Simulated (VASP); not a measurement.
# Gap, carriers and strain in NaH, part 4 of 6

Aim: the gap of NaH, the masses at its band edges and their response to strain. The start is a cell from a database of measured crystal structures.

VASP 6.6.1, plane waves and PAW; the level of theory is named at each step.

So far, least gap on mesh and path (eV): step 3 (bands on a dense mesh) 3.52; step 6 (k-mesh 10×10×10, points per path segment 16) 3.52.

## (8) Bands of the strained cell, strain hydrostatic -0.5 %

Level of this step: PBEsol; plane waves and PAW (Na_pv, H) (VASP).

The gap is read at the strained, relaxed geometry.

Contents of INCAR:

```
SYSTEM = NaH
PREC = Accurate
ENCUT = 400
EDIFF = 1E-06
NELM = 100
ISMEAR = 0
SIGMA = 0.02
LREAL = .FALSE.
ALGO = Normal
GGA = PS
NBANDS = 16
LORBIT = 11
LWAVE = .FALSE.
LCHARG = .FALSE.
KPAR = 4
ISIF = 2
```

Contents of POSCAR:

```
NaH
1.0
    0.0000000000      2.4278000000      2.4278000000
    2.4278000000      0.0000000000      2.4278000000
    2.4278000000      2.4278000000      0.0000000000
Na H
1 1
Direct
    0.0000000000      0.0000000000      0.0000000000
    0.5000000000      0.5000000000      0.5000000000
```

Contents of KPOINTS:

```
Automatic mesh
0
Gamma
10 10 10
0 0 0
```

Contents of KPOINTS_OPT:

```
Line mode
16
Line-mode
Reciprocal
  0.00000000   0.00000000   0.00000000 GAMMA
  0.50000000   0.00000000   0.50000000 X

  0.50000000   0.00000000   0.50000000 X
  0.50000000   0.25000000   0.75000000 W

  0.50000000   0.25000000   0.75000000 W
  0.37500000   0.37500000   0.75000000 K

  0.37500000   0.37500000   0.75000000 K
  0.00000000   0.00000000   0.00000000 GAMMA

  0.00000000   0.00000000   0.00000000 GAMMA
  0.50000000   0.50000000   0.50000000 L

  0.50000000   0.50000000   0.50000000 L
  0.62500000   0.25000000   0.62500000 U

  0.62500000   0.25000000   0.62500000 U
  0.50000000   0.25000000   0.75000000 W

  0.50000000   0.25000000   0.75000000 W
  0.50000000   0.50000000   0.50000000 L

  0.50000000   0.50000000   0.50000000 L
  0.37500000   0.37500000   0.75000000 K

  0.62500000   0.25000000   0.62500000 U
  0.50000000   0.00000000   0.50000000 X
```

The projector-augmented-wave data sets are Na_pv and H (PBE family, release 64).

Run with:

```sh
> mpirun -np 4 vasp_std
```

What it wrote:

```text
[... set-up lines as in an earlier step ...]
 entering main loop
       N       E                     dE             d eps       ncg     rms          rms(c)
DAV:   1     0.498249719819E+02    0.49825E+02   -0.34742E+03  1552   0.421E+02
DAV:   2    -0.358178460546E+01   -0.53407E+02   -0.51918E+02  1832   0.175E+02
DAV:   3    -0.544186594746E+01   -0.18601E+01   -0.18589E+01  1784   0.273E+01
DAV:   4    -0.545116831417E+01   -0.93024E-02   -0.93023E-02  1808   0.199E+00
DAV:   5    -0.545122861168E+01   -0.60298E-04   -0.60297E-04  1872   0.159E-01    0.288E+00
DAV:   6    -0.515721065707E+01    0.29402E+00   -0.26756E-01  1832   0.217E+00    0.133E+00
DAV:   7    -0.507783513325E+01    0.79376E-01   -0.24703E-01  1744   0.153E+00    0.335E-01
DAV:   8    -0.508044308158E+01   -0.26079E-02   -0.66118E-03  1752   0.670E-01    0.612E-02
DAV:   9    -0.508038412557E+01    0.58956E-04   -0.62225E-04  1856   0.225E-01    0.214E-02
DAV:  10    -0.508037836313E+01    0.57624E-05   -0.44917E-05  1720   0.281E-02    0.259E-03
DAV:  11    -0.508037917753E+01   -0.81439E-06   -0.62273E-07  1768   0.319E-03
   1 F= -.50803792E+01 E0= -.50803792E+01  d E =-.574036E-42
 Start KPOINTS_OPT (optional k-point list driver)
k-point batch [1-47\160]
       N       E                     dE             ncg
DAV:   1    -0.415971751274E+04   -0.15890E+05     1536
DAV:   2    -0.663522994033E+04   -0.24755E+04     1680
DAV:   3    -0.672132548136E+04   -0.86096E+02     1960
DAV:   4    -0.672178546757E+04   -0.45999E+00     1728
DAV:   5    -0.672178849514E+04   -0.30276E-02     2072
DAV:   6    -0.672178852828E+04   -0.33137E-04     1712
DAV:   7    -0.672178852864E+04   -0.36767E-06     1648
[...]
k-point batch [142-160\160]
       N       E                     dE             ncg
DAV:   1     0.561766691251E+04   -0.75754E+04      624
DAV:   2     0.467628598848E+04   -0.94138E+03      640
DAV:   3     0.464900471722E+04   -0.27281E+02      824
DAV:   4     0.464886853663E+04   -0.13618E+00      680
DAV:   5     0.464886770905E+04   -0.82758E-03      896
DAV:   6     0.464886770086E+04   -0.81920E-05      672
DAV:   7     0.464886770077E+04   -0.88665E-07      728
```

It took 10 s on 4 MPI ranks of AMD EPYC 7R13 (Zen 3), shared host; peak memory 0.47 GiB.

OUTCAR, selected parts (step 8):

```text
   NELECT =       8.0000    total number of electrons

 E-fermi :  -0.9650

 k-point     1 :       0.0000    0.0000    0.0000
  band No.  band energies     occupation
      1     -23.1595      2.00000
      2     -23.1595      2.00000
      3     -23.1595      2.00000
      4      -4.8206      2.00000
      5       9.1536      0.00000
      6      14.1538      0.00000
      7      14.1539      0.00000
      8      14.1539      0.00000
      9      15.0688      0.00000
    ...

  Total       -0.2456125     -0.2456125     -0.2456125      0.0000000      0.0000000     -0.0000000
  in kB      -13.7496690    -13.7496690    -13.7496690      0.0000000      0.0000000     -0.0000000
  external PRESSURE =     -13.7496690 kB  Pullay stress =       0.0000000 kB

 POSITION                                       TOTAL-FORCE (eV/Angst)
 -----------------------------------------------------------------------------------
      0.00000      0.00000      0.00000         0.000000      0.000000      0.000000
      2.42780      2.42780      2.42780        -0.000000     -0.000000     -0.000000
 -----------------------------------------------------------------------------------
    total drift:                                0.000000     -0.000000     -0.000000

  FREE ENERGIE OF THE ION-ELECTRON SYSTEM (eV)
  ---------------------------------------------------
  free  energy   TOTEN  =        -5.0803791775 eV

  energy  without entropy=       -5.0803791775  energy(sigma->0) =       -5.08037918

[... 9 parts as in an earlier step ...]

[... 8 further parts left out ...]
```

This step gave:

```yaml
bands: 16
fermi_energy: -0.965 eV
pressure: -1.375 GPa
least_gap_on_mesh_and_path: 3.539 eV
least_direct_gap_on_mesh_and_path: 4.429 eV
valence_top_at_k: 0.5, 0.25, 0.75
least_direct_gap_at_k: 0.5, 0.5, 0.5
```

Electronic bands along the path, in eV, zero at the valence-band top; v1 is the highest filled band, c1 the lowest empty one:

| point | v1 | c1 | c2 | c3 | c4 |
| --- | --- | --- | --- | --- | --- |
| Γ | -3.69 | 10.29 | 15.29 | 15.29 | 15.29 |
| 0.53 of the way | -2.17 | 7.05 | 11.09 | 11.52 | 11.52 |
| X | -0.18 | 4.38 | 9.72 | 10.41 | 10.41 |
| 0.47 of the way | -0.10 | 4.68 | 7.67 | 8.99 | 13.14 |
| W | 0.00 | 5.77 | 5.77 | 8.15 | 16.09 |
| 0.47 of the way | -0.06 | 5.27 | 6.13 | 8.92 | 14.27 |
| K | -0.12 | 5.07 | 6.11 | 11.00 | 11.53 |
| 0.53 of the way | -2.36 | 7.09 | 9.14 | 13.78 | 14.31 |
| Γ | -3.69 | 10.29 | 15.29 | 15.29 | 15.29 |
| 0.53 of the way | -2.52 | 6.70 | 11.15 | 13.66 | 13.66 |
| L | -0.89 | 3.54 | 10.53 | 13.14 | 13.14 |
| 0.47 of the way | -0.63 | 4.05 | 8.16 | 12.11 | 13.06 |
| U | -0.12 | 5.07 | 6.11 | 11.00 | 11.53 |
| 0.53 of the way | -0.06 | 5.27 | 6.13 | 8.92 | 14.27 |
| W | 0.00 | 5.77 | 5.77 | 8.15 | 16.09 |
| 0.53 of the way | -0.55 | 4.22 | 7.79 | 11.00 | 14.53 |
| L | -0.89 | 3.54 | 10.53 | 13.14 | 13.14 |
| 0.53 of the way | -0.56 | 4.20 | 7.73 | 11.93 | 12.82 |
| K | -0.12 | 5.07 | 6.11 | 11.00 | 11.53 |
| jump to U | -0.12 | 5.07 | 6.11 | 11.00 | 11.53 |
| 0.47 of the way | -0.13 | 4.58 | 7.72 | 10.58 | 10.97 |
| X | -0.18 | 4.38 | 9.72 | 10.41 | 10.41 |

Of the projections kept (Na, H), the largest for each band there; the rest of the weight can lie on other orbitals:

| point | v1 | c1 | c2 | c3 | c4 |
| --- | --- | --- | --- | --- | --- |
| Γ | H 0.61 | H 0.73 | - | - | - |
| X | H 0.93 | Na 0.93 | - | Na 0.89 | Na 0.89 |
| W | H 0.95 | Na 0.92 | Na 0.92 | Na 0.96 | Na 0.66 |
| K | H 0.94 | Na 0.93 | Na 0.93 | Na 0.87 | Na 0.85 |
| Γ | H 0.61 | H 0.73 | - | - | - |
| L | H 0.84 | Na 0.95 | H 0.66 | H 1.00 | H 1.00 |

The electronic bands as a text plot (rows in eV, shown from -3.7 to 9.5 only):

```
    9.3 |  +       +            +   +      +    +         +     +
    8.7 |         + +  +                           +  +
    8.2 |   +      + ++      + +     +      +    ++            +
    7.6 |                     +                      +     +
    7.1 |    +      +       +                +
    6.5 |     +            + +        +             +       + +
    6.0 |            ++++ +                   ++++++         +
    5.4 |      +     +++ ++++          +        ++ +
    4.9 |       +  ++   +                     ++    +       +++
    4.3 |        ++                     +   ++       +     +   ++
    3.8 |                                +++          +++++
    3.2 |
    2.7 |
    2.1 |
    1.5 |
    1.0 |
    0.4 |
   -0.1 |        **********                   *******       *****
   -0.7 |       *          *              ****       *******
   -1.2 |      *            *           **
   -1.8 |     *              *         *
   -2.3 |    *                        *
   -2.9 |   *                 **     *
   -3.4 |***                    *****
         Γ       X    W  K        Γ      L     U  W     L   K|U X
```

The path shows an indirect gap of 3.54 eV (valence top at W, conduction bottom at L). The least direct gap is 4.43 eV.

## (9) Strained cell, atoms relaxed, strain hydrostatic 0.5 %

INCAR: that of step 8 with these lines changed.

```diff
@@ -10,3 +10,3 @@
 GGA = PS
-NBANDS = 16
+NBANDS = 10
 LORBIT = 11
@@ -15,2 +15,5 @@
 KPAR = 4
+IBRION = 2
+NSW = 30
 ISIF = 2
+EDIFFG = -0.003
```

Contents of POSCAR:

```
NaH
1.0
    0.0000000000      2.4522000000      2.4522000000
    2.4522000000      0.0000000000      2.4522000000
    2.4522000000      2.4522000000      0.0000000000
Na H
1 1
Direct
    0.0000000000      0.0000000000      0.0000000000
    0.5000000000      0.5000000000      0.5000000000
```

KPOINTS is that of step 8.

Run with:

```sh
> mpirun -np 4 vasp_std
```

What it wrote:

```text
[... set-up lines as in an earlier step ...]
 entering main loop
       N       E                     dE             d eps       ncg     rms          rms(c)
DAV:   1     0.276908939969E+02    0.27691E+02   -0.41192E+03   962   0.658E+02
DAV:   2    -0.468477600088E+01   -0.32376E+02   -0.32129E+02   988   0.162E+02
DAV:   3    -0.543758302707E+01   -0.75281E+00   -0.75212E+00  1136   0.266E+01
DAV:   4    -0.544234616029E+01   -0.47631E-02   -0.47628E-02  1066   0.214E+00
[...]
DAV:  10    -0.507439480970E+01    0.76775E-05   -0.36676E-05  1052   0.435E-02    0.296E-03
DAV:  11    -0.507439587327E+01   -0.10636E-05   -0.13358E-06  1088   0.689E-03    0.229E-03
DAV:  12    -0.507439598169E+01   -0.10842E-06   -0.14664E-07   534   0.216E-03
   1 F= -.50743960E+01 E0= -.50743960E+01  d E =-.507440E+01
[...]
reached required accuracy - stopping structural energy minimisation
```

Wall time 3.4 s (4 MPI ranks); peak memory 0.42 GiB; 11 s of CPU time.

OUTCAR, selected parts (step 9):

```text
  Total       -0.3544253     -0.3544253     -0.3544253     -0.0000000     -0.0000000      0.0000000
  in kB      -19.2547385    -19.2547385    -19.2547385     -0.0000000     -0.0000000      0.0000000
  external PRESSURE =     -19.2547385 kB  Pullay stress =       0.0000000 kB

 POSITION                                       TOTAL-FORCE (eV/Angst)
 -----------------------------------------------------------------------------------
      0.00000      0.00000      0.00000        -0.000000     -0.000000      0.000000
      2.45220      2.45220      2.45220         0.000000      0.000000     -0.000000
 -----------------------------------------------------------------------------------
    total drift:                                0.000000     -0.000000     -0.000000

  FREE ENERGIE OF THE ION-ELECTRON SYSTEM (eV)
  ---------------------------------------------------
  free  energy   TOTEN  =        -5.0743959817 eV

  energy  without entropy=       -5.0743959817  energy(sigma->0) =       -5.07439598

[... 2 parts as in an earlier step ...]

[... 2 further parts left out ...]
[key lines of the parts left out:]
E-fermi :  -1.0808
```

The forces vanish from the start, and no atom moves.

## (10) Bands of the strained cell, strain hydrostatic 0.5 %

INCAR: that of step 9 with these lines changed.

```diff
@@ -10,3 +10,3 @@
 GGA = PS
-NBANDS = 10
+NBANDS = 16
 LORBIT = 11
@@ -15,5 +15,2 @@
 KPAR = 4
-IBRION = 2
-NSW = 30
 ISIF = 2
-EDIFFG = -0.003
```

POSCAR is that of step 9.

KPOINTS is that of step 9.

KPOINTS_OPT is that of step 8.

Run with:

```sh
> mpirun -np 4 vasp_std
```

What it wrote:

```text
[... set-up lines as in an earlier step ...]
 entering main loop
       N       E                     dE             d eps       ncg     rms          rms(c)
DAV:   1     0.503246404238E+02    0.50325E+02   -0.33972E+03  1528   0.415E+02
DAV:   2    -0.356819711194E+01   -0.53893E+02   -0.52145E+02  1760   0.176E+02
DAV:   3    -0.543244047954E+01   -0.18642E+01   -0.18627E+01  1856   0.271E+01
DAV:   4    -0.544233667490E+01   -0.98962E-02   -0.98960E-02  1776   0.202E+00
[...]
DAV:   9    -0.507439944003E+01    0.83318E-04   -0.67144E-04  1824   0.228E-01    0.217E-02
DAV:  10    -0.507439493888E+01    0.45011E-05   -0.48393E-05  1792   0.286E-02    0.264E-03
DAV:  11    -0.507439583966E+01   -0.90078E-06   -0.71129E-07  1712   0.346E-03
   1 F= -.50743958E+01 E0= -.50743958E+01  d E =-.284411E-18
 Start KPOINTS_OPT (optional k-point list driver)
k-point batch [1-47\160]
       N       E                     dE             ncg
DAV:   1    -0.422914189371E+04   -0.16249E+05     1568
DAV:   2    -0.668110112283E+04   -0.24520E+04     1672
DAV:   3    -0.676774912888E+04   -0.86648E+02     2000
DAV:   4    -0.676822170118E+04   -0.47257E+00     1728
DAV:   5    -0.676822496074E+04   -0.32596E-02     2048
DAV:   6    -0.676822499720E+04   -0.36465E-04     1704
DAV:   7    -0.676822499763E+04   -0.43009E-06     1616
[...]
k-point batch [142-160\160]
       N       E                     dE             ncg
DAV:   1     0.622921300777E+04   -0.73130E+04      608
DAV:   2     0.519373038780E+04   -0.10355E+04      656
DAV:   3     0.515865772976E+04   -0.35073E+02      824
DAV:   4     0.515847770252E+04   -0.18003E+00      728
DAV:   5     0.515847650568E+04   -0.11968E-02      888
DAV:   6     0.515847649342E+04   -0.12261E-04      744
DAV:   7     0.515847649329E+04   -0.13168E-06      712
```

It took 9.6 s on 4 MPI ranks; peak memory 0.47 GiB.

OUTCAR, selected parts (step 10):

```text
  Total       -0.3575303     -0.3575303     -0.3575303      0.0000000      0.0000000      0.0000000
  in kB      -19.4234248    -19.4234248    -19.4234248      0.0000000      0.0000000      0.0000000
  external PRESSURE =     -19.4234248 kB  Pullay stress =       0.0000000 kB

  FREE ENERGIE OF THE ION-ELECTRON SYSTEM (eV)
  ---------------------------------------------------
  free  energy   TOTEN  =        -5.0743958397 eV

  energy  without entropy=       -5.0743958397  energy(sigma->0) =       -5.07439584

[... 3 parts as in an earlier step ...]

[... 1 further part left out ...]
[key lines of the parts left out:]
E-fermi :  -1.1277
```

The run ends at a pressure of -1.94 GPa.

## (11) Strained cell, atoms relaxed, strain along x -0.5 %

INCAR: that of step 10 with these lines changed.

```diff
@@ -10,3 +10,3 @@
 GGA = PS
-NBANDS = 16
+NBANDS = 10
 LORBIT = 11
@@ -15,2 +15,5 @@
 KPAR = 4
+IBRION = 2
+NSW = 30
 ISIF = 2
+EDIFFG = -0.003
```

Contents of POSCAR:

```
NaH
1.0
    0.0000000000      2.4400000000      2.4400000000
    2.4278000000      0.0000000000      2.4400000000
    2.4278000000      2.4400000000      0.0000000000
Na H
1 1
Direct
    0.0000000000      0.0000000000      0.0000000000
    0.5000000000      0.5000000000      0.5000000000
```

KPOINTS is that of step 10.

Run with:

```sh
> mpirun -np 4 vasp_std
```

What it wrote:

```text
[... set-up lines as in an earlier step ...]
 entering main loop
       N       E                     dE             d eps       ncg     rms          rms(c)
DAV:   1     0.255316686002E+02    0.25532E+02   -0.41286E+03  2058   0.669E+02
DAV:   2    -0.462746013026E+01   -0.30159E+02   -0.29645E+02  2122   0.156E+02
DAV:   3    -0.544359436198E+01   -0.81613E+00   -0.81521E+00  2488   0.277E+01
DAV:   4    -0.544857859273E+01   -0.49842E-02   -0.49838E-02  2306   0.211E+00
[...]
DAV:  10    -0.507875647751E+01    0.78186E-05   -0.35170E-05  2266   0.435E-02    0.292E-03
DAV:  11    -0.507875748386E+01   -0.10063E-05   -0.13033E-06  2322   0.682E-03    0.226E-03
DAV:  12    -0.507875757725E+01   -0.93399E-07   -0.14552E-07  1158   0.218E-03
   1 F= -.50787576E+01 E0= -.50787576E+01  d E =-.507876E+01
[...]
reached required accuracy - stopping structural energy minimisation
```

The job ended after 5 s (4 MPI ranks; peak memory 0.46 GiB; 18 s of CPU time).

Parts of OUTCAR (step 11):

```text
  Total       -0.2630084     -0.2888325     -0.2888325      0.0000000      0.0000000      0.0000000
  in kB      -14.5766501    -16.0078871    -16.0078871      0.0000000      0.0000000      0.0000000
  external PRESSURE =     -15.5308081 kB  Pullay stress =       0.0000000 kB

 POSITION                                       TOTAL-FORCE (eV/Angst)
 -----------------------------------------------------------------------------------
      0.00000      0.00000      0.00000        -0.000000     -0.000000      0.000000
      2.42780      2.44000      2.44000         0.000000      0.000000     -0.000000
 -----------------------------------------------------------------------------------
    total drift:                                0.000000     -0.000000     -0.000000

  FREE ENERGIE OF THE ION-ELECTRON SYSTEM (eV)
  ---------------------------------------------------
  free  energy   TOTEN  =        -5.0787575773 eV

  energy  without entropy=       -5.0787575773  energy(sigma->0) =       -5.07875758

[... 1 part as in an earlier step ...]

[... 3 further parts left out ...]
[key lines of the parts left out:]
E-fermi :  -1.0022
```

The run keeps the 16 symmetry operations of its start, so it cannot find a distortion of lower symmetry.

The forces vanish from the start, and no atom moves.

(Part 4 of 6 ends here.)

[Lines on the potential files, build, host, timing and source positions are cut from VASP's logs without a mark.]

[Logs are printed without paths, hosts, clocks, repeated set-up lines and the standing remarks that a program may print on its own settings, such as how far it seeks lower states.]

[Hosts, paths, dates, database ids (printed as entryN), source tags and the programs' standing remarks are cut or masked in the printed files.]

[In band tables of VASP the shares of atoms and orbitals are scaled to a sum of 1 inside the atoms' spheres.]
